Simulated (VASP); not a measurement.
# TiPt3: free energy less that at the narrowest width against gaussian width σ, fitted and tested on a withheld row

The database entry behind the starting cell is an old determination (1943), so it need not match the best structure at ambient conditions.

System: TiPt3, 1 Ti and 3 Pt in the cell, space group Pm-3m. From the study “How PAW data sets and smearing change a VASP run on TiPt3”.

Method: convergence of LDA results with the smearing; plane waves and PAW (VASP 6.6.1). Forces vanish by symmetry in this cell, so the series can't test them.

One cell and one 6×6×6 mesh.

The table, with one value held back:

```csv
Gaussian width σ (eV),free energy less that at the narrowest width (meV/atom)
0.01,0.00
0.05,-0.53
0.1,-1.44
0.2,?
0.5,-31.02
```

**Question.** Choose a law, fit it, and give the withheld free energy less that at the narrowest width (gaussian width σ = 0.2 eV).

**Law.** In a metal whose density of states N is smooth at the Fermi level, smearing lowers the free energy by N σ²/4; the slope and curvature of N add a term in σ⁴, so the fit is a parabola in s = σ². In symbols, F = c0 + c1 s + c2 s², with free energy less that at the narrowest width in meV/atom.

**Fit.** Least squares on 4 rows gives c0 = -0.068714, c1 = -140.557 and c2 = 67.0062.

```csv
Gaussian width σ (eV),s,computed,fit,computed − fit
0.01,1.000e-4,0.00,-0.083,0.083
0.05,0.0025,-0.53,-0.420,-0.110
0.1,0.01,-1.44,-1.468,0.028
0.5,0.25,-31.02,-31.020,0.000
```

The linear term gives N = 0.56 states per eV and atom, an average over the width; on a finite mesh the narrowest widths see single levels, not a smooth N.

**Prediction.** At gaussian width σ = 0.2 eV, s = 0.04, so the law predicts -5.584 meV/atom. The computed value is -4.58 meV/atom, 1.004 above the prediction. The row lies between fitted rows, so this is an interpolation.

So the prediction fails: the law follows the fitted rows but not this one.

Measured cost of this study's runs, whether or not they are used above (VASP, SCF, LDA, TiPt3, 4 atoms, k-mesh 6×6×6), all on 4 MPI ranks of Intel Xeon 6975P-C (Granite Rapids), shared host:

| cutoff | runs | wall time |
| --- | --- | --- |
| 400 eV | 16 | 5 to 6.8 s each |
| 500 eV | 1 | 8.6 s |

[Lines on the potential files, build, host, timing and source positions are cut from VASP's logs without a mark.]

[Logs are printed without paths, hosts, clocks, repeated set-up lines and the standing remarks that a program may print on its own settings, such as how far it seeks lower states.]

[Hosts, paths, dates, database ids (printed as entryN), source tags and the programs' standing remarks are cut or masked in the printed files.]

[A measured line is paired with the nearest computed mode of its activity, which favours agreement.]

[In band tables of VASP the shares of atoms and orbitals are scaled to a sum of 1 inside the atoms' spheres.]
